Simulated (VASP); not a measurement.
# TiRe (P4/mmm) in VASP: single point with r2SCAN

Aim: the single point of TiRe with r2SCAN.

Everything below comes from runs of VASP 6.6.1. Logs are shortened: lines on timing, memory, paths and dates and some standing lists are left out, and cuts for length are marked.

### Step 1. The cell of the first run

It takes space group P4/mmm (No. 123, tetragonal). The conventional cell has a = 3.367 Å, b = 3.367 Å, c = 2.993 Å, α = 90.00°, β = 90.00°, γ = 90.00°. Within 3.7 Å of Ti (site symmetry 4/mmm) lie 8 Re at 2.81 Å and 6 Ti at 2.99 to 3.37 Å. Re (site symmetry 4/mmm) has 8 Ti at 2.81 Å and 6 Re at 2.99 to 3.37 Å within 3.7 Å.

### Step 2. Single point, r2SCAN (strain +0.080 along x and y, -0.040 along z)

File POSCAR:

```
TiRe
1.0
    3.3674400000      0.0000000000      0.0000000000
    0.0000000000      3.3674400000      0.0000000000
    0.0000000000      0.0000000000      2.9932800000
Ti Re
1 1
Direct
    0.5000000000      0.5000000000      0.5000000000
    0.0000000000      0.0000000000      0.0000000000
```

File INCAR.step1:

```
ALGO     = Normal         # electronic algorithm
EDIFF    = 1E-4           # SCF threshold, eV
ENCUT    = 520            # plane-wave cutoff, eV
GGA      = PE             # functional
ISMEAR   = 0              # smearing method
LASPH    = True           # aspherical terms in the spheres
LCHARG   = False          # write CHGCAR
LREAL    = False          # projectors in reciprocal space
LWAVE    = True           # write WAVECAR
NBANDS   = 16             # bands
NELM     = 80             # most SCF steps
PREC     = Accurate       # precision mode
SIGMA    = 0.15           # smearing width, eV
```

File INCAR.step2:

```
ALGO     = Normal         # electronic algorithm
EDIFF    = 1E-6           # SCF threshold, eV
ENCUT    = 520            # plane-wave cutoff, eV
ISIF     = 2              # what is computed and relaxed
ISMEAR   = 0              # smearing method
ISTART   = 1            
LASPH    = True           # aspherical terms in the spheres
LCHARG   = False          # write CHGCAR
LMIXTAU  = True         
LREAL    = False          # projectors in reciprocal space
LWAVE    = False          # write WAVECAR
METAGGA  = R2SCAN         # meta-GGA
NBANDS   = 16             # bands
NELM     = 80             # most SCF steps
PREC     = Accurate       # precision mode
SIGMA    = 0.15           # smearing width, eV
```

File KPOINTS:

```
k-points
0
Gamma
  16 16 16
```

Potentials or basis: VASP PAW PBE potentials, release 64 (Ti_sv, Re).

Run with:

```console
cat potpaw_PBE.64/Ti_sv/POTCAR potpaw_PBE.64/Re/POTCAR > POTCAR
cp INCAR.step1 INCAR
mpirun -np 1 vasp_std > vasp.out
cp INCAR.step2 INCAR
mpirun -np 1 vasp_std > vasp.out
```

OUTCAR:

```text
EDIFF = 1E-6
   ENCUT = 520
   ISIF = 2
   ISMEAR = 0
   ISTART = 1
   LASPH = True
   LREAL = False
   METAGGA = R2SCAN
   NELM = 80
   PREC = Accurate

 ion  position               nearest neighbor table
   1  0.500  0.500  0.500-   2 2.81   2 2.81   2 2.81   2 2.81   2 2.81   2 2.81   2 2.81   2 2.81

   2  0.000  0.000  0.000-   1 2.81   1 2.81   1 2.81   1 2.81   1 2.81   1 2.81   1 2.81   1 2.81

  LATTYP: Found a simple tetragonal cell.
 ALAT       =     3.3674400000
 C/A-ratio  =     0.8888888889

  Lattice vectors:

 A1 = (   3.3674400000,   0.0000000000,   0.0000000000)
 A2 = (   0.0000000000,   3.3674400000,   0.0000000000)
 A3 = (   0.0000000000,   0.0000000000,   2.9932800000)

Analysis of symmetry for initial positions (statically):
=====================================================================
 Subroutine PRICEL returns:
 Original cell was already a primitive cell.

 Routine SETGRP: Setting up the symmetry group for a
 simple tetragonal supercell.

 Subroutine GETGRP returns: Found 16 space group operations
 (whereof 16 operations were pure point group operations)
 out of a pool of 16 trial point group operations.

The static configuration has the point symmetry D_4h.

Analysis of symmetry for dynamics (positions and initial velocities):
=====================================================================
 Subroutine PRICEL returns:
 Original cell was already a primitive cell.

 Routine SETGRP: Setting up the symmetry group for a
 simple tetragonal supercell.

 Subroutine GETGRP returns: Found 16 space group operations
 (whereof 16 operations were pure point group operations)
 out of a pool of 16 trial point group operations.

The dynamic configuration has the point symmetry D_4h.

 Subroutine INISYM returns: Found 16 space group operations
 (whereof 16 operations are pure point group operations),
 and found     1 'primitive' translations

----------------------------------------------------------------------------------------

                                     Primitive cell

  volume of cell :      33.9428

  direct lattice vectors                    reciprocal lattice vectors
     3.367440000  0.000000000  0.000000000     0.296961490  0.000000000  0.000000000
     0.000000000  3.367440000  0.000000000     0.000000000  0.296961490  0.000000000
     0.000000000  0.000000000  2.993280000     0.000000000  0.000000000  0.334081676

  length of vectors
     3.367440000  3.367440000  2.993280000     0.296961490  0.296961490  0.334081676

  position of ions in fractional coordinates (direct lattice)
     0.500000000  0.500000000  0.500000000
     0.000000000  0.000000000  0.000000000

  ion indices of the primitive-cell ions
   primitive index   ion index
                 1           1
                 2           2

----------------------------------------------------------------------------------------

 KPOINTS: k-points

Automatic generation of k-mesh.
 Grid dimensions read from file:
 generate k-points for:   16   16   16

 Generating k-lattice:

  Cartesian coordinates                     Fractional coordinates (reciprocal lattice)
     0.018560093  0.000000000  0.000000000     0.062500000  0.000000000  0.000000000
     0.000000000  0.018560093  0.000000000     0.000000000  0.062500000  0.000000000
     0.000000000  0.000000000  0.020880105     0.000000000  0.000000000  0.062500000

  Length of vectors
     0.018560093  0.018560093  0.020880105

  Shift w.r.t. Gamma in fractional coordinates (k-lattice)
     0.000000000  0.000000000  0.000000000

 Subroutine IBZKPT returns following result:
 ===========================================

 Found    405 irreducible k-points:

 Following reciprocal coordinates:
            Coordinates               Weight
  0.000000  0.000000  0.000000      1.000000
  0.062500  0.000000  0.000000      4.000000
  0.125000  0.000000  0.000000      4.000000
  0.187500  0.000000  0.000000      4.000000
  0.250000  0.000000  0.000000      4.000000
  0.312500  0.000000  0.000000      4.000000
[... 16 lines left out ...]
  0.437500  0.125000  0.000000      8.000000
  0.500000  0.125000  0.000000      4.000000
 [... further k-points ...]
   k-points           NKPTS =    405   k-points in BZ     NKDIM =    405   number of bands    NBANDS=     16
   number of dos      NEDOS =    301   number of ions     NIONS =      2
   total plane-waves  NPLWV =  18816
   dimension x,y,z NGX =    28 NGY =   28 NGZ =   24
   dimension x,y,z NGXF=    56 NGYF=   56 NGZF=   48
   ions per type =               1   1
   NGX,Y,Z   is equivalent  to a cutoff of  13.82, 13.82, 13.33 a.u.
   NGXF,Y,Z  is equivalent  to a cutoff of  27.65, 27.65, 26.66 a.u.
 SYSTEM =  unknown system
   PREC   = accura    normal or accurate (medium, high low for compatibility)
   ISTART =      1    job   : 0-new  1-cont  2-samecut
   ICHARG =      0    charge: 1-file 2-atom 10-const
   ISPIN  =      1    spin polarized calculation?
   LNONCOLLINEAR =      F non collinear calculations
   LSORBIT =      F    spin-orbit coupling
   LASPH  =      T    aspherical Exc in radial PAW
   ENCUT  =  520.0 eV  38.22 Ry    6.18 a.u.   6.26  6.26  5.57*2*pi/ulx,y,z
   NELM   =     80;   NELMIN=  2; NELMDL=  0     # of ELM steps
   EDIFF  = 0.1E-05   stopping-criterion for ELM
   LREAL  =      F    real-space projection
   EDIFFG = 0.1E-04   stopping-criterion for IOM
   NSW    =      0    number of steps for IOM
   IBRION =     -1    ionic relax: 0-MD 1-quasi-New 2-CG
   NFREE  =      0    steps in history (QN), initial steepest desc. (CG)
   ISIF   =      2    stress and relaxation
   ISYM   =      2    0-nonsym 1-usesym 2-fastsym
   POTIM  = 0.5000    time-step for ionic-motion
   TEBEG  =    0.0;   TEEND  =   0.0 temperature during run
   PSTRESS=    0.0 pullay stress
   NELECT =      19.0000    total number of electrons
   NUPDOWN=      -1.0000    fix difference up-down
   EMIN   =  10.00;   EMAX   =-10.00  energy-range for DOS
   EFERMI =   0.00;   METHOD = LEGACY
   ISMEAR =     0;   SIGMA  =   0.15  broadening in eV -4-tet -1-fermi 0-gaus
   EFERMI_NEDOS =   21; number of points for ismear=-14 and -15
   IALGO  =     38    algorithm
   IMIX   =      4    mixing-type and parameters
     AMIX     =   0.40;   BMIX     =  1.00
     AMIX_MAG =   1.60;   BMIX_MAG =  1.00
  volume/ion in A,a.u.               =      16.97       114.53
  Fermi-wavevector in a.u.,A,eV,Ry     =   1.349202  2.549622 24.767315  1.820346
  Thomas-Fermi vector in A             =   2.476808
   LORBIT       =      0    0 simple, 1 ext, 2 COOP (PROOUT), +10 PAW based schemes
   METAGGA = R2SCAN    functional components
   LHFCALC =     F    Hartree Fock is set to
   AEXX    =    0.0000 exact exchange contribution
   IVDW    =     0    specifies the selected vdW correction
   LEPSILON=     F    determine dielectric tensor
   LRPA    =     F    only Hartree local field effects (RPA)
 non-spin polarized calculation
 Gauss-broadening in eV      SIGMA  =   0.15
  energy-cutoff  :      520.00
  volume of cell :       33.94
 maximum number of plane-waves:       935
 NGX is ok and might be reduce to    28
   NGX = 13   NGY = 13   NGZ = 11

 number of electron      19.0000001 magnetization

 Free energy of the ion-electron system (eV)
  ---------------------------------------------------
  ext. energy  EPLUGINS =         0.00000000
  ---------------------------------------------------
  free energy    TOTEN  =       -65.85896972 eV

  energy without entropy =      -65.83741948  energy(sigma->0) =      -65.84819460

 E-fermi :   6.9054     XC(G=0): -13.3316

 val. band max:        6.9053479451   @ k =   0.5000   0.1250   0.3750
 cond. band min:       6.9057882101   @ k =   0.5000   0.2500   0.4375
 fundamental gap:      0.0004402651
 Fermi energy:         6.9054134047

 k-point     1 :       0.0000    0.0000    0.0000
  band No.  band energies     occupation
      1     -51.9741      2.00000
      2     -27.1149      2.00000
      3     -27.1149      2.00000
      4     -27.0186      2.00000
      5      -0.7870      2.00000
      6       3.1430      2.00000
[... 8 lines left out ...]
     15      11.2305      0.00000
     16      14.6019      0.00000

 k-point     2 :       0.0625    0.0000    0.0000
  band No.  band energies     occupation
      1     -51.9738      2.00000
      2     -27.1189      2.00000
      3     -27.1149      2.00000
      4     -27.0185      2.00000
      5      -0.7158      2.00000
      6       3.1887      2.00000
[... 8 lines left out ...]
     15      10.9940      0.00000
     16      14.3360      0.00000

 k-point     3 :       0.1250    0.0000    0.0000
  band No.  band energies     occupation
      1     -51.9728      2.00000
      2     -27.1305      2.00000
      3     -27.1150      2.00000
      4     -27.0182      2.00000
      5      -0.5056      2.00000
      6       3.3204      2.00000
[... 8 lines left out ...]
     15      10.8463      0.00000
     16      13.6485      0.00000

 k-point     4 :       0.1875    0.0000    0.0000
  band No.  band energies     occupation
      1     -51.9713      2.00000
      2     -27.1477      2.00000
      3     -27.1151      2.00000
      4     -27.0178      2.00000
      5      -0.1680      2.00000
      6       3.5192      2.00000
[... 8 lines left out ...]
     15      10.6662      0.00000
     16      12.7524      0.00000
[... 324 lines left out ...]
 k-point    22 :       0.3750    0.1250    0.0000
  band No.  band energies     occupation
      1     -51.9656      2.00000
      2     -27.2020      2.00000
      3     -27.1275      2.00000
      4     -27.0153      2.00000
      5       1.4995      2.00000
      6       3.9275      2.00000
[... 8 lines left out ...]
     15      10.4342      0.00000
     16      10.8915      0.00000

 k-point    23 :       0.4375    0.1250    0.0000
  band No.  band energies     occupation
      1     -51.9647      2.00000
      2     -27.2128      2.00000
      3     -27.1273      2.00000
      4     -27.0150      2.00000
      5       1.9151      2.00000
      6       3.8678      2.00000
[... 8 lines left out ...]
     15      10.1512      0.00000
     16      10.5539      0.00000

 k-point    24 :       0.5000    0.1250    0.0000
  band No.  band energies     occupation
      1     -51.9644      2.00000
      2     -27.2166      2.00000
      3     -27.1272      2.00000
      4     -27.0148      2.00000
      5       2.0901      2.00000
      6       3.8139      2.00000
[... 8 lines left out ...]
     15       9.9443      0.00000
     16      10.4719      0.00000

 [... further k-points ...]

------------------------ aborting loop because EDIFF is reached ----------------------------------------

  FORCE on cell =-STRESS in cart. coord.  units (eV):
  Direction    XX          YY          ZZ          XY          YZ          ZX
  --------------------------------------------------------------------------------------
  -------------------------------------------------------------------------------------
  Total       -5.7382284     -5.7382284     -2.4216105      0.0000000      0.0000000      0.0000000
  in kB     -270.8577918   -270.8577918   -114.3056755      0.0000000      0.0000000      0.0000000
  external PRESSURE =    -218.6737530 kB  Pullay stress =       0.0000000 kB

 VOLUME and BASIS-vectors are now :
 -----------------------------------------------------------------------------
  energy-cutoff  :      520.00
  volume of cell :       33.94
      direct lattice vectors                 reciprocal lattice vectors
     3.367440000  0.000000000  0.000000000     0.296961490  0.000000000  0.000000000
     0.000000000  3.367440000  0.000000000     0.000000000  0.296961490  0.000000000
     0.000000000  0.000000000  2.993280000     0.000000000  0.000000000  0.334081676

 POSITION                                       TOTAL-FORCE (eV/Angst)
 -----------------------------------------------------------------------------------
      1.68372      1.68372      1.49664         0.000000      0.000000      0.000000
      0.00000      0.00000      0.00000         0.000000      0.000000      0.000000
 -----------------------------------------------------------------------------------
    total drift:                                0.000000      0.000000      0.000000

  FREE ENERGIE OF THE ION-ELECTRON SYSTEM (eV)
  ---------------------------------------------------
  free  energy   TOTEN  =       -65.8589697187 eV

  energy  without entropy=      -65.8374194842  energy(sigma->0) =      -65.84819460
```

Run time: 18 min. Hardware: 1 thread of Oxide Virtual Turin-like, shared host; peak memory 0.33 GiB.

Results:

```yaml
Free_energy: -65.8590 eV
Pressure: -21.9 GPa
Band_gap_on_the_k_mesh: zero (an odd number of electrons rules out a gap without spin polarisation)
```

Stress tensor (GPa, compression positive):
```
-27.09   0.00   0.00
  0.00 -27.09   0.00
  0.00   0.00 -11.43
```

Caveat: the cell differs from its parent crystal (strain +0.080 along x and y, -0.040 along z); the cell stands under tension; the PAW data sets were made with another functional, which shifts forces and pressure a little; spin-orbit coupling is left out, which moves the levels of the heavy elements.
